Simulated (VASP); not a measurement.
# MgSi15C16 (a cell with a defect) in VASP: relaxation of the atoms with PBE

Aim: the relaxation of the atoms of MgSi15C16 (a cell with a defect) with PBE.

Everything below comes from runs of VASP 6.6.1. Logs are shortened: lines on timing, memory, paths and dates and some standing lists are left out, and cuts for length are marked.

## (1) The cell of the first run

The cell holds a defect, 32 atoms: a = 6.188 Å, b = 6.188 Å, c = 10.129 Å, α = 90.00°, β = 90.00°, γ = 120.00°.

## (2) Relaxation of the atoms, PBE, collinear spin

The input, INCAR:

```
PREC = Accurate
ENCUT = 520
EDIFF = 1E-7
ISMEAR = 0
SIGMA = 0.01
LREAL = Auto
LASPH = True
NELM = 200
ALGO = Normal
ISIF = 2
LWAVE = False
LCHARG = False
ISPIN = 2
MAGMOM = 0 0 0 0 0 0 0 0 0 0 0 0 0 0 0 0.03 0 0.02 0.1 0 0.01 0 0.31 0 0.01 0 0.01 0 0.02 0 0.11 0.01
LORBIT = 11
NUPDOWN = 1.0
GGA = PE
IBRION = 2
NSW = 100
EDIFFG = -0.03
NELECT = 127.0
GGA_COMPAT = False
NELMIN = 4
```

The input, KPOINTS:

```
Automatic mesh
0
Gamma
  1 1 1
  0.25 0.25 0.25
```

The input, POSCAR:

```
MgSi15C16
1.0
    6.1879230300      0.0000000600      0.0000000000
   -3.0939615600      5.3588985100      0.0000000000
    0.0000000000      0.0000000000     10.1287833600
Si Mg C
15 1 16
Direct
    0.3333333300      0.1666666700      0.9378448600
    0.0000000000      0.0000000000      0.6879001300
    0.0000000000      0.0000000000      0.1879001300
    0.3333333300      0.6666666700      0.9378448600
    0.1666666700      0.8333333300      0.4378448600
    0.0000000000      0.5000000000      0.6879001300
    0.0000000000      0.5000000000      0.1879001300
    0.8333333300      0.1666666700      0.9378448600
    0.6666666700      0.3333333300      0.4378448600
    0.5000000000      0.0000000000      0.6879001300
    0.5000000000      0.0000000000      0.1879001300
    0.8333333300      0.6666666700      0.9378448600
    0.6666666700      0.8333333300      0.4378448600
    0.5000000000      0.5000000000      0.6879001300
    0.5000000000      0.5000000000      0.1879001300
    0.1666666700      0.3333333300      0.4378448600
    0.3333333300      0.1666666700      0.7498071200
    0.1666666700      0.3333333300      0.2498071200
    0.0000000000      0.0000000000      0.5004468900
    0.0000000000      0.0000000000      0.0004468900
    0.3333333300      0.6666666700      0.7498071200
    0.1666666700      0.8333333300      0.2498071200
    0.0000000000      0.5000000000      0.5004468900
    0.0000000000      0.5000000000      0.0004468900
    0.8333333300      0.1666666700      0.7498071200
    0.6666666700      0.3333333300      0.2498071200
    0.5000000000      0.0000000000      0.5004468900
    0.5000000000      0.0000000000      0.0004468900
    0.8333333300      0.6666666700      0.7498071200
    0.6666666700      0.8333333300      0.2498071200
    0.5000000000      0.5000000000      0.5004468900
    0.5000000000      0.5000000000      0.0004468900
```

Potentials or basis: VASP PAW PBE potentials, release 64 (Si, Mg, C).

The run is started by

```
> cat potpaw_PBE.64/Si/POTCAR potpaw_PBE.64/Mg/POTCAR potpaw_PBE.64/C/POTCAR > POTCAR
> mpirun -np 1 vasp_std > vasp.out
```

OUTCAR:

```text
PREC = Accurate
   ENCUT = 520
   EDIFF = 1E-7
   ISMEAR = 0
   LREAL = Auto
   LASPH = True
   NELM = 200
   ISIF = 2
   ISPIN = 2
   LORBIT = 11
   NUPDOWN = 1.0
   GGA = PE
   IBRION = 2
   NSW = 100
   EDIFFG = -0.03
   NELECT = 127.0
   NELMIN = 4

 ion  position               nearest neighbor table
   1  0.333  0.167  0.938-  32 1.90  20 1.90  28 1.90  17 1.90   4 3.09   4 3.09   8 3.09   8 3.09
                            12 3.09  12 3.09  14 3.10   2 3.10  10 3.10  15 3.10   3 3.10  11 3.10
   2  0.000  0.000  0.688-  29 1.89  17 1.89  25 1.89  19 1.90   6 3.09   6 3.09  10 3.09  10 3.09
                            14 3.09  14 3.09  12 3.10   1 3.10   8 3.10  16 3.10  13 3.10   5 3.10
   3  0.000  0.000  0.188-  18 1.89  30 1.89  22 1.89  20 1.90   7 3.09   7 3.09  11 3.09  11 3.09
                            15 3.09  15 3.09  16 3.10  13 3.10   5 3.10  12 3.10   1 3.10   8 3.10
   4  0.333  0.667  0.938-  28 1.90  24 1.90  32 1.90  21 1.90   1 3.09   1 3.09  12 3.09  12 3.09
                             8 3.09   8 3.09  10 3.10   6 3.10  14 3.10  11 3.10   7 3.10  15 3.10
   5  0.167  0.833  0.438-  23 1.90  27 1.90  19 1.90  22 1.90  16 3.09  16 3.09  13 3.09  13 3.09
                             9 3.09   9 3.09   7 3.10  11 3.10   3 3.10   6 3.10  10 3.10   2 3.10
   6  0.000  0.500  0.688-  25 1.89  21 1.89  29 1.89  23 1.90   2 3.09   2 3.09  14 3.09  14 3.09
                            10 3.09  10 3.09   8 3.10   4 3.10  12 3.10   5 3.10   9 3.10  16 3.10
   7  0.000  0.500  0.188-  22 1.89  26 1.89  18 1.89  24 1.90   3 3.09   3 3.09  15 3.09  15 3.09
                            11 3.09  11 3.09   5 3.10   9 3.10  16 3.10   8 3.10   4 3.10  12 3.10
   8  0.833  0.167  0.938-  24 1.90  28 1.90  20 1.90  25 1.90  12 3.09  12 3.09   1 3.09   1 3.09
                             4 3.09   4 3.09   6 3.10  10 3.10   2 3.10   7 3.10  11 3.10   3 3.10
   9  0.667  0.333  0.438-  27 1.90  23 1.90  31 1.90  26 1.90  13 3.09  13 3.09  16 3.09  16 3.09
[... 17 lines left out ...]
  19  0.000  0.000  0.500-  16 1.90  13 1.90   5 1.90   2 1.90
  20  0.000  0.000  0.000-  12 1.90   1 1.90   8 1.90   3 1.90
  21  0.333  0.667  0.750-  10 1.89   6 1.89  14 1.89   4 1.90
  22  0.167  0.833  0.250-   7 1.89  11 1.89   3 1.89   5 1.90
[... 8 lines left out ...]
  31  0.500  0.500  0.500-  13 1.90  16 1.90   9 1.90  14 1.90
  32  0.500  0.500  0.000-   1 1.90  12 1.90   4 1.90  15 1.90

  LATTYP: Found a hexagonal cell.
 ALAT       =     6.1879230300
 C/A-ratio  =     1.6368631786

  Lattice vectors:

 A1 = (   6.1879230300,   0.0000000600,   0.0000000000)
 A2 = (  -3.0939615600,   5.3588985100,   0.0000000000)
 A3 = (   0.0000000000,   0.0000000000,  10.1287833600)

Analysis of symmetry for initial positions (statically):
=====================================================================
 Subroutine PRICEL returns:
 Original cell was already a primitive cell.

 Routine SETGRP: Setting up the symmetry group for a
 hexagonal supercell.

 Subroutine GETGRP returns: Found  6 space group operations
 (whereof  2 operations were pure point group operations)
 out of a pool of 24 trial point group operations.

The static configuration has the point symmetry C_1h.
 The point group associated with its full space group is C_3v.

Analysis of symmetry for dynamics (positions and initial velocities):
=====================================================================
 Subroutine PRICEL returns:
 Original cell was already a primitive cell.

 Routine SETGRP: Setting up the symmetry group for a
 hexagonal supercell.

 Subroutine GETGRP returns: Found  6 space group operations
 (whereof  2 operations were pure point group operations)
 out of a pool of 24 trial point group operations.

The dynamic configuration has the point symmetry C_1h.
 The point group associated with its full space group is C_3v.

Analysis of structural, dynamic, and magnetic symmetry:
=====================================================================
 Subroutine PRICEL returns:
 Original cell was already a primitive cell.

 Routine SETGRP: Setting up the symmetry group for a
 hexagonal supercell.

 Subroutine GETGRP returns: Found  1 space group operations
 (whereof  1 operations were pure point group operations)
 out of a pool of 24 trial point group operations.

The overall configuration has the point symmetry C_1 .

[... 142 lines left out ...]
   NSW    =    100    number of steps for IOM
   IBRION =      2    ionic relax: 0-MD 1-quasi-New 2-CG
   NFREE  =      1    steps in history (QN), initial steepest desc. (CG)
   ISIF   =      2    stress and relaxation
   ISYM   =      2    0-nonsym 1-usesym 2-fastsym
   POTIM  = 0.5000    time-step for ionic-motion
   TEBEG  =    0.0;   TEEND  =   0.0 temperature during run
   PSTRESS=    0.0 pullay stress
   NELECT =     127.0000    total number of electrons
   NUPDOWN=       1.0000    fix difference up-down
   EMIN   =  10.00;   EMAX   =-10.00  energy-range for DOS
   EFERMI =   0.00;   METHOD = LEGACY
   ISMEAR =     0;   SIGMA  =   0.01  broadening in eV -4-tet -1-fermi 0-gaus
   EFERMI_NEDOS =   21; number of points for ismear=-14 and -15
   IALGO  =     38    algorithm
   IMIX   =      4    mixing-type and parameters
     AMIX     =   0.40;   BMIX     =  1.00
     AMIX_MAG =   1.60;   BMIX_MAG =  1.00
  volume/ion in A,a.u.               =      10.50        70.83
  Fermi-wavevector in a.u.,A,eV,Ry     =   1.183814  2.237084 19.067419  1.401416
  Thomas-Fermi vector in A             =   2.320041
   LORBIT       =     11    0 simple, 1 ext, 2 COOP (PROOUT), +10 PAW based schemes
   GGA     = PE    functional components
   LHFCALC =     F    Hartree Fock is set to
   AEXX    =    0.0000 exact exchange contribution
   IVDW    =     0    specifies the selected vdW correction
   LEPSILON=     F    determine dielectric tensor
   LRPA    =     F    only Hartree local field effects (RPA)
 conjugate gradient relaxation of ions
 spin polarized calculation
 Gauss-broadening in eV      SIGMA  =   0.01
  energy-cutoff  :      520.00
  volume of cell :      335.88
 maximum number of plane-waves:      9024
 NGX is ok and might be reduce to    48
   NGX = 23   NGY = 23   NGZ = 37

--------------------------------------- Ionic step        1  -------------------------------------------

 number of electron     127.0000005 magnetization       1.0000041

 Free energy of the ion-electron system (eV)
  ---------------------------------------------------
  ext. energy  EPLUGINS =         0.00000000
  ---------------------------------------------------
  free energy    TOTEN  =      -228.87706453 eV

  energy without entropy =     -228.87706453  energy(sigma->0) =     -228.87706453

------------------------ aborting loop because EDIFF is reached ----------------------------------------

  FORCE on cell =-STRESS in cart. coord.  units (eV):
  Direction    XX          YY          ZZ          XY          YZ          ZX
  --------------------------------------------------------------------------------------
  -------------------------------------------------------------------------------------
  Total       13.8830555     13.8831614     25.8491893      0.0000775     -0.0000213      0.0000314
  in kB       66.2243835     66.2248884    123.3047450      0.0003698     -0.0001015      0.0001499
  external PRESSURE =      85.2513390 kB  Pullay stress =       0.0000000 kB
[... 179 lines left out ...]
  FREE ENERGIE OF THE ION-ELECTRON SYSTEM (eV)
  ---------------------------------------------------
  free  energy   TOTEN  =      -230.1180868039 eV

  energy  without entropy=     -230.1180868039  energy(sigma->0) =     -230.11808680

[... ionic steps 4 to 10 ...]

--------------------------------------- Ionic step       11  -------------------------------------------

 number of electron     127.0000003 magnetization       1.0000000

------------------------ aborting loop because EDIFF is reached ----------------------------------------
[... 127 lines left out ...]
--------------------------------------- Ionic step       13  -------------------------------------------

 number of electron     127.0000003 magnetization       1.0000000

 Free energy of the ion-electron system (eV)
  ---------------------------------------------------
  ext. energy  EPLUGINS =         0.00000000
  ---------------------------------------------------
  free energy    TOTEN  =      -230.24492128 eV

  energy without entropy =     -230.24492128  energy(sigma->0) =     -230.24492128

 E-fermi :   7.9965     XC(G=0): -11.2951

 val. band max:        7.8895910001   @ k =  -0.2500   0.5000   0.2500
 cond. band min:       8.2259589758   @ k =  -0.2500   0.5000   0.2500
 fundamental gap:      0.3363679757
 Fermi energy:         7.8535774832

 spin component 1

 k-point     1 :       0.2500    0.2500    0.2500
  band No.  band energies     occupation
      1      -6.8236      1.00000
      2      -6.1908      1.00000
      3      -5.8806      1.00000
      4      -5.7397      1.00000
      5      -5.3059      1.00000
      6      -5.1533      1.00000
[... 457 lines left out ...]
     74      13.2038      0.00000
     75      13.3323      0.00000
 Fermi energy:         7.9964526061

 spin component 2

 k-point     1 :       0.2500    0.2500    0.2500
  band No.  band energies     occupation
      1      -6.8021      1.00000
      2      -6.1465      1.00000
      3      -5.8530      1.00000
      4      -5.7258      1.00000
      5      -5.2604      1.00000
      6      -5.1184      1.00000
[... 457 lines left out ...]
     74      13.2170      0.00000
     75      13.3515      0.00000
 [bands above 75 left out]

------------------------ aborting loop because EDIFF is reached ----------------------------------------

  FORCE on cell =-STRESS in cart. coord.  units (eV):
  Direction    XX          YY          ZZ          XY          YZ          ZX
  --------------------------------------------------------------------------------------
  -------------------------------------------------------------------------------------
  Total       12.7390691     12.7390769     28.7504279      0.0001244     -0.0000006     -0.0001635
  in kB       60.7673863     60.7674234    137.1441148      0.0005935     -0.0000029     -0.0007800
  external PRESSURE =      86.2263081 kB  Pullay stress =       0.0000000 kB
[... 47 lines left out ...]
  FREE ENERGIE OF THE ION-ELECTRON SYSTEM (eV)
  ---------------------------------------------------
  free  energy   TOTEN  =      -230.2449212835 eV

  energy  without entropy=     -230.2449212835  energy(sigma->0) =     -230.24492128

 reached required accuracy - stopping structural energy minimisation

 total charge

# of ion       s       p       d       tot
------------------------------------------
    1        0.720   0.964   0.000   1.684
    2        0.721   0.971   0.000   1.693
    3        0.722   0.969   0.000   1.691
    4        0.720   0.964   0.000   1.684
    5        0.717   0.978   0.000   1.695
    6        0.721   0.971   0.000   1.693
[... 24 lines left out ...]
   31        0.871   1.678   0.000   2.549
   32        0.853   1.683   0.000   2.537
--------------------------------------------------
tot         24.739  41.682   0.071  66.491

 magnetization (x)

# of ion       s       p       d       tot
------------------------------------------
    1       -0.000   0.000   0.000  -0.000
    2       -0.001  -0.002   0.000  -0.003
    3        0.000   0.000   0.000   0.001
    4       -0.000   0.000   0.000  -0.000
    5       -0.001   0.000   0.000  -0.001
    6       -0.001  -0.002   0.000  -0.003
[... 24 lines left out ...]
   31        0.006   0.141   0.000   0.147
   32        0.000   0.002   0.000   0.003
--------------------------------------------------
tot          0.016   0.510   0.008   0.534
```

Run time: 2.1 h. Hardware: 1 thread of Intel Xeon 8259CL, shared host; peak memory 0.72 GiB.

Results:

| Property | Result |
| --- | --- |
| Free energy | -230.2449 eV |
| Energy gained by relaxing | 42.7 meV/atom |
| Ionic steps | 13 |
| Largest force after relaxing | 0.024 eV/Å |
| Net moment | 1.00 μB per cell |
| Site moments | Si -0.00, +0.00 (each value once); Mg +0.04; C +0.01, +0.15, +0.00, -0.00, +0.02 (each value once) μB |
| Valence electrons inside the program's atomic spheres | Si 1.68, 1.69, 1.70, 1.72 (each value once); Mg 0.55; C 2.52, 2.58, 2.55, 2.54 (each value once) |

Forces in eV/Å, atoms in the order of the input:
```
Si   0.001 -0.001  0.007
Si   0.000  0.002  0.003
Si   0.000  0.002  0.003
Si   0.000  0.002  0.007
Si  -0.005 -0.003  0.004
Si   0.002 -0.001  0.003
Si   0.001 -0.001  0.003
Si  -0.002 -0.001  0.007
Si   0.000  0.005  0.004
Si   0.000  0.000 -0.004
Si   0.000  0.000  0.004
Si   0.000  0.000  0.001
Si   0.004 -0.003  0.004
Si  -0.002 -0.001  0.003
Si  -0.001 -0.001  0.003
Mg   0.000  0.000 -0.017
C    0.003 -0.002 -0.005
C    0.000  0.000 -0.015
C    0.000  0.002 -0.005
C    0.000 -0.015 -0.002
C    0.000  0.003 -0.005
C    0.001  0.001  0.014
C    0.002 -0.001 -0.005
C   -0.013  0.008 -0.002
C   -0.003 -0.002 -0.005
C    0.000 -0.001  0.014
C    0.000  0.000 -0.019
C    0.000  0.000  0.016
C    0.002  0.000 -0.024
C   -0.001  0.001  0.014
C   -0.002 -0.001 -0.005
C    0.013  0.008 -0.002
```

The path:
```
step  energy change (eV)  largest force (eV/Å)  pressure (GPa)
   1              0.0000                4.3153            8.53
   2             -0.8021                2.3267            9.46
   3             -1.2410                0.8933            8.60
   4             -1.3251                0.5992            8.61
   5             -1.3447                0.4319            8.57
   6             -1.3614                0.1596            8.59
   7             -1.3616                0.1375            8.59
   8             -1.3662                0.0758            8.63
   9             -1.3663                0.0779            8.63
  10             -1.3676                0.0628            8.62
  11             -1.3676                0.0613            8.62
  12             -1.3678                0.0331            8.62
  13             -1.3679                0.0240            8.62
```

Final structure:
```
CELL_PARAMETERS angstrom
6.18792 0.00000 0.00000
-3.09396 5.35890 0.00000
0.00000 0.00000 10.12878
ATOMIC_POSITIONS crystal
Si 0.33314 0.16686 0.93738
Si 0.99837 0.99675 0.68792
Si 0.00148 0.00296 0.18613
Si 0.33314 0.66627 0.93738
Si 0.16446 0.83223 0.43854
Si 0.99837 0.50163 0.68792
Si 0.00148 0.49852 0.18613
Si 0.83373 0.16686 0.93738
Si 0.66777 0.33554 0.43854
Si 0.50000 0.00000 0.68713
Si 0.50000 0.00000 0.18863
Si 0.83333 0.66667 0.93746
Si 0.66777 0.83223 0.43854
Si 0.50325 0.50162 0.68792
Si 0.49704 0.49852 0.18613
Mg 0.16667 0.33333 0.43423
C 0.33346 0.16654 0.75050
C 0.16667 0.33333 0.23349
C 0.98696 0.97393 0.50731
C 0.99878 0.99756 0.99910
C 0.33346 0.66692 0.75050
C 0.16597 0.83298 0.24968
C 0.98696 0.51304 0.50731
C 0.99878 0.50122 0.99910
C 0.83308 0.16654 0.75050
C 0.66702 0.33403 0.24968
C 0.50000 0.00000 0.50116
C 0.50000 0.00000 0.00107
C 0.83333 0.66667 0.75514
C 0.66702 0.83298 0.24968
C 0.52607 0.51304 0.50731
C 0.50244 0.50122 0.99910
```

Caveat: the k points lie up to 0.59 Å⁻¹ apart; the cell carries a net charge on a neutralising background, which shifts energy and pressure; the cell is charged against a uniform background, so pressure and absolute levels hang on convention; the total moment is fixed, so each spin has its own Fermi level and the state may be an excited one.
